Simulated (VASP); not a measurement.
# HfPt in VASP: reference runs

Reference runs on HfPt: the cell as given.

Program: VASP 6.6.1. These are calculated values, not measurements. Logs are shortened: lines on timing, memory, paths and dates and some standing lists are left out, and cuts for length are marked.

## 1. The cell of the first run

The cell holds a slab with vacuum, 12 atoms: a = 3.370 Å, b = 4.263 Å, c = 28.558 Å, α = 90.00°, β = 90.00°, γ = 90.00°.

## 2. Single point, PBE (the (0 1 0) slab of HfPt, cut from the database cell, not relaxed)

The input, INCAR:

```
SYSTEM = HfPt
PREC = Accurate
ENCUT = 520
EDIFF = 1E-7
ISMEAR = -1
SIGMA = 0.05
LREAL = .False.
LASPH = .True.
NELM = 60
ALGO = Normal
ISIF = 2
LWAVE = .False.
LCHARG = .False.
LDIPOL = .True.
IDIPOL = 3
DIPOL = 0.5 0.5 0.500
GGA = PE
NBANDS = 72
```

The input, KPOINTS:

```
regular mesh
0
Gamma
  8 6 1
  0 0 0
```

The input, POSCAR:

```
HfPt
1.0
    3.3697090200      0.0000000000      0.0000000000
    0.0000000000      4.2631372000      0.0000000000
    0.0000000000      0.0000000000     28.5584578291
Pt Hf
6 6
Direct
    0.0000000000      0.2500000000      0.2626192228
    0.5000000000      0.7500000000      0.3760064907
    0.5000000000      0.2500000000      0.4433063660
    0.0000000000      0.7500000000      0.5566936340
    0.0000000000      0.2500000000      0.6239935093
    0.5000000000      0.7500000000      0.7373807772
    0.5000000000      0.7500000000      0.2803950975
    0.0000000000      0.2500000000      0.3582306161
    0.0000000000      0.7500000000      0.4610822407
    0.5000000000      0.2500000000      0.5389177593
    0.5000000000      0.7500000000      0.6417693839
    0.0000000000      0.2500000000      0.7196049025
```

Potentials or basis: VASP PAW PBE potentials, release 64 (Pt, Hf_pv).

On the command line:

```bash
$ cat potpaw_PBE.64/Pt/POTCAR potpaw_PBE.64/Hf_pv/POTCAR > POTCAR
$ mpirun -np 1 vasp_std > vasp.out
```

OUTCAR:

```text
SYSTEM = HfPt
   PREC = Accurate
   ENCUT = 520
   EDIFF = 1E-7
   ISMEAR = -1
   LREAL = .False.
   LASPH = .True.
   NELM = 60
   ISIF = 2
   GGA = PE

 ion  position               nearest neighbor table
   1  0.000  0.250  0.263-   8 2.73   7 2.76   7 2.76   7 2.76   7 2.76
   2  0.500  0.750  0.376-   7 2.73   8 2.76   8 2.76   8 2.76   8 2.76   3 2.87   3 2.87   9 2.96
                             9 2.96
   3  0.500  0.250  0.443-  10 2.73   9 2.76   9 2.76   9 2.76   9 2.76   2 2.87   2 2.87   8 2.96
                             8 2.96
   4  0.000  0.750  0.557-   9 2.73  10 2.76  10 2.76  10 2.76  10 2.76   5 2.87   5 2.87  11 2.96
                            11 2.96
   5  0.000  0.250  0.624-  12 2.73  11 2.76  11 2.76  11 2.76  11 2.76   4 2.87   4 2.87  10 2.96
                            10 2.96
   6  0.500  0.750  0.737-  11 2.73  12 2.76  12 2.76  12 2.76  12 2.76
   7  0.500  0.750  0.280-   2 2.73   1 2.76   1 2.76   1 2.76   1 2.76   8 3.51   8 3.51   8 3.51
                             8 3.51
   8  0.000  0.250  0.358-   1 2.73   2 2.76   2 2.76   2 2.76   2 2.76   3 2.96   3 2.96   7 3.51
                             7 3.51   7 3.51   7 3.51   9 3.63   9 3.63
   9  0.000  0.750  0.461-   4 2.73   3 2.76   3 2.76   3 2.76   3 2.76   2 2.96   2 2.96  10 3.51
                            10 3.51  10 3.51  10 3.51   8 3.63   8 3.63
  10  0.500  0.250  0.539-   3 2.73   4 2.76   4 2.76   4 2.76   4 2.76   5 2.96   5 2.96   9 3.51
                             9 3.51   9 3.51   9 3.51  11 3.63  11 3.63
  11  0.500  0.750  0.642-   6 2.73   5 2.76   5 2.76   5 2.76   5 2.76   4 2.96   4 2.96  12 3.51
                            12 3.51  12 3.51  12 3.51  10 3.63  10 3.63
  12  0.000  0.250  0.720-   5 2.73   6 2.76   6 2.76   6 2.76   6 2.76  11 3.51  11 3.51  11 3.51
                            11 3.51

  LATTYP: Found a simple orthorhombic cell.
 ALAT       =     3.3697090200
 B/A-ratio  =     1.2651351125
 C/A-ratio  =     8.4750516023

  Lattice vectors:

 A1 = (   3.3697090200,   0.0000000000,   0.0000000000)
 A2 = (   0.0000000000,   4.2631372000,   0.0000000000)
 A3 = (   0.0000000000,   0.0000000000,  28.5584578291)

Analysis of symmetry for initial positions (statically):
=====================================================================
 Subroutine PRICEL returns:
 Original cell was already a primitive cell.

 Routine SETGRP: Setting up the symmetry group for a
 simple orthorhombic supercell.

 Subroutine GETGRP returns: Found  8 space group operations
 (whereof  2 operations were pure point group operations)
 out of a pool of  8 trial point group operations.

The static configuration has the point symmetry C_1h.
 The point group associated with its full space group is D_2h.

Analysis of symmetry for dynamics (positions and initial velocities):
[... 152 lines left out ...]
   GGA     = PE    functional components
   LHFCALC =     F    Hartree Fock is set to
   AEXX    =    0.0000 exact exchange contribution
   IVDW    =     0    specifies the selected vdW correction
   LEPSILON=     F    determine dielectric tensor
   LRPA    =     F    only Hartree local field effects (RPA)
 non-spin polarized calculation
  energy-cutoff  :      520.00
  volume of cell :      410.26
 maximum number of plane-waves:     11096
 NGX is ok and might be reduce to    28
   NGX = 13   NGY = 15   NGZ =107

 dipolmoment           0.000000      0.000000      0.000000 electrons x Angstroem

 number of electron     120.0000000 magnetization

 dipolmoment           0.000000      0.000000     -0.000000 electrons x Angstroem

 Free energy of the ion-electron system (eV)
  ---------------------------------------------------
  ext. energy  EPLUGINS =         0.00000000
  ---------------------------------------------------
  free energy    TOTEN  =      -106.75706311 eV

  energy without entropy =     -106.68445858  energy(sigma->0) =     -106.72076085

 E-fermi :   2.2686     XC(G=0):  -7.3029

 val. band max:        2.2472382568   @ k =   0.5000   0.0000   0.0000
 cond. band min:       2.2722510686   @ k =   0.3750   0.5000   0.0000
 fundamental gap:      0.0250128118
 Fermi energy:         2.2685972274

 k-point     1 :       0.0000    0.0000    0.0000
  band No.  band energies     occupation
      1     -29.1847      2.00000
      2     -29.1846      2.00000
      3     -29.1826      2.00000
      4     -29.1825      2.00000
      5     -29.0453      2.00000
      6     -29.0451      2.00000
[... 1489 lines left out ...]
     71       3.5248      0.00000
     72       3.5248      0.00000

------------------------ aborting loop because EDIFF is reached ----------------------------------------

 vacuum level on the upper side and lower side of the slab       (xc-potential included)        -0.127        -0.127

  FORCE on cell =-STRESS in cart. coord.  units (eV):
  Direction    XX          YY          ZZ          XY          YZ          ZX
  --------------------------------------------------------------------------------------
  -------------------------------------------------------------------------------------
  Total        2.1385571     -0.5612336     -2.2269380     -0.0000000     -0.0000000      0.0000000
  in kB        8.3517017     -2.1917840     -8.6968554     -0.0000000     -0.0000000      0.0000000
  external PRESSURE =      -0.8456459 kB  Pullay stress =       0.0000000 kB

 VOLUME and BASIS-vectors are now :
 -----------------------------------------------------------------------------
  energy-cutoff  :      520.00
  volume of cell :      410.26
      direct lattice vectors                 reciprocal lattice vectors
     3.369709020  0.000000000  0.000000000     0.296761529  0.000000000  0.000000000
     0.000000000  4.263137200  0.000000000     0.000000000  0.234569040  0.000000000
     0.000000000  0.000000000 28.558457829     0.000000000  0.000000000  0.035015896

 POSITION                                       TOTAL-FORCE (eV/Angst)
 -----------------------------------------------------------------------------------
      0.00000      1.06578      7.50000         0.000000     -0.000000      0.533663
      1.68485      3.19735     10.73817        -0.000000     -0.000000     -0.451020
      1.68485      1.06578     12.66015         0.000000     -0.000000     -0.187087
      0.00000      3.19735     15.89831         0.000000     -0.000000      0.187087
      0.00000      1.06578     17.82029         0.000000      0.000000      0.451020
      1.68485      3.19735     21.05846         0.000000     -0.000000     -0.533663
      1.68485      3.19735      8.00765        -0.000000     -0.000000      0.180674
      0.00000      1.06578     10.23051         0.000000     -0.000000     -0.460913
      0.00000      3.19735     13.16780         0.000000     -0.000000      0.072140
      1.68485      1.06578     15.39066         0.000000     -0.000000     -0.072140
      1.68485      3.19735     18.32794         0.000000     -0.000000      0.460913
      0.00000      1.06578     20.55081         0.000000      0.000000     -0.180674
 -----------------------------------------------------------------------------------
    total drift:                                0.000000      0.000000      0.000000

  FREE ENERGIE OF THE ION-ELECTRON SYSTEM (eV)
  ---------------------------------------------------
  free  energy   TOTEN  =      -106.7570631136 eV

  energy  without entropy=     -106.6844585821  energy(sigma->0) =     -106.72076085

 vacuum level on the upper side and lower side of the slab         6.766         6.766
```

It took 20 min on 1 thread of Intel Xeon 6975P-C (Granite Rapids), shared host; peak memory 0.72 GiB.

What came out:

* Free energy: -106.7571 eV
* Largest force: 0.534 eV/Å
* Band gap on the k mesh: none (metal or under the smearing width)

Forces in eV/Å, atoms in the order of the input:
```
Pt   0.000  0.000  0.534
Pt   0.000  0.000 -0.451
Pt   0.000  0.000 -0.187
Pt   0.000  0.000  0.187
Pt   0.000  0.000  0.451
Pt   0.000  0.000 -0.534
Hf   0.000  0.000  0.181
Hf   0.000  0.000 -0.461
Hf   0.000  0.000  0.072
Hf   0.000  0.000 -0.072
Hf   0.000  0.000  0.461
Hf   0.000  0.000 -0.181
```

The run has no spin-orbit coupling, so splittings on Hf, Pt are missing.
